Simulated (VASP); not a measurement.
Runs of VASP 6.6.1 on Pd3F. The cell holds a slab with vacuum, 4 atoms: a = 2.788 Å, b = 2.788 Å, c = 19.387 Å, α = 90.00°, β = 90.00°, γ = 90.00°. 

| cell | further INCAR settings | gap on the mesh (eV) | largest force (eV/Å) |
| --- | --- | --- | --- |
| F over (1/6, 3/6) of the surface cell, its height relaxed | ALGO = Fast; EDIFF = 1e-06; NBANDS = 26 | none | 0.18 |
| F over (2/6, 2/6) of the surface cell, its height relaxed | ALGO = Fast; EDIFF = 1e-07; NBANDS = 26 | none | 0.61 |
| F over (1/6, 1/6) of the surface cell, its height relaxed | ALGO = Fast; EDIFF = 1e-06; NBANDS = 26 | none | 0.20 |
| F over (0/6, 3/6) of the surface cell, its height relaxed | ALGO = Fast; EDIFF = 1e-07; NBANDS = 26 | none | (a) |

Alike in all rows: task single point; level PBE; potentials or basis VASP PAW PBE potentials, release 64 (Pd, F); no spin polarisation; k mesh 10 × 10 × 1; cutoff (eV) 520; smearing gaussian 0.1 eV.

**Question.** Estimate the missing entries.

**Answer.** (a) 0.05.

Caveats: an odd number of electrons without spin polarisation forces a metal; a magnetic or distorted state may lie lower.

A k mesh can miss the band edges, and the runs leave out spin-orbit coupling on Pd.

A gap of «none» marks a metal or a gap under the smearing width.

Time and hardware: 4 timed runs behind this (PBE single point; inputs of 4 atoms) took 1.8 to 2.8 min of wall time each, on one MPI rank of Intel Xeon 6975P-C (Granite Rapids). Launch command: `mpirun -np 1 vasp_std > vasp.out`. The hosts were shared, so the times are rough.
